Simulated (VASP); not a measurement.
A run of VASP 6.6.1 is set up as follows.

POSCAR

```
LuAs
1.0
    0.0000000000      2.8381907470      2.8381907470
    2.8381907470      0.0000000000      2.8381907470
    2.8381907470      2.8381907470      0.0000000000
Lu As
1 1
Direct
    0.5000000000      0.5000000000      0.5000000000
    0.0000000000      0.0000000000      0.0000000000
```

Contents of INCAR.step1:

```
SYSTEM = LuAs
ALGO = Normal ; EDIFF = 1E-8
EDIFFG = -0.002 ; ENCUT = 600
GGA = PS ; IBRION = 2
ISIF = 3 ; ISMEAR = -1
LASPH = .True. ; LCHARG = .False.
LREAL = .False. ; LWAVE = .False.
NELM = 100 ; NSW = 40
PREC = Accurate ; SIGMA = 0.05
```

Contents of INCAR.step2:

```
SYSTEM = LuAs
ALGO = Normal ; EDIFF = 1E-8
ENCUT = 600 ; GGA = PS
IBRION = 6 ; ISIF = 2
ISMEAR = -1 ; LASPH = .True.
LCHARG = .False. ; LREAL = .False.
LWAVE = .False. ; NELM = 100
NFREE = 2 ; NSW = 1
POTIM = 0.015 ; PREC = Accurate
SIGMA = 0.05
```

Contents of KPOINTS:

```
k-points
0
Gamma
  6 6 6
  0 0 0
```

Potentials or basis: VASP PAW PBE potentials, release 64 (Lu, As).

The run is started by

```bash
$ cat potpaw_PBE.64/Lu/POTCAR potpaw_PBE.64/As/POTCAR > POTCAR
$ cp INCAR.step1 INCAR
$ mpirun -np 1 vasp_std > vasp.out
$ cp CONTCAR POSCAR
$ cp INCAR.step2 INCAR
$ mpirun -np 1 vasp_std > vasp.out
```

Q: Predict the highest phonon frequency at Γ, LO-TO splitting left out.

A: 173 cm⁻¹.

Q: Predict the relaxed cell.

A: a = 3.975 Å, b = 3.975 Å, c = 3.975 Å, α = 60.00°, β = 60.00°, γ = 60.00°.

Phonon frequencies in cm⁻¹ (negative: imaginary):
```csv
q point,frequencies
"(0.000, 0.000, 0.000)",0 0 0 173 173 173
```

 Spin-orbit coupling is left out, which matters for the levels of Lu.

The PBEsol phonon run behind this took 88 s of wall time on one MPI rank of Intel Xeon 6975P-C (Granite Rapids). The host was shared with other jobs, which can slow a run.
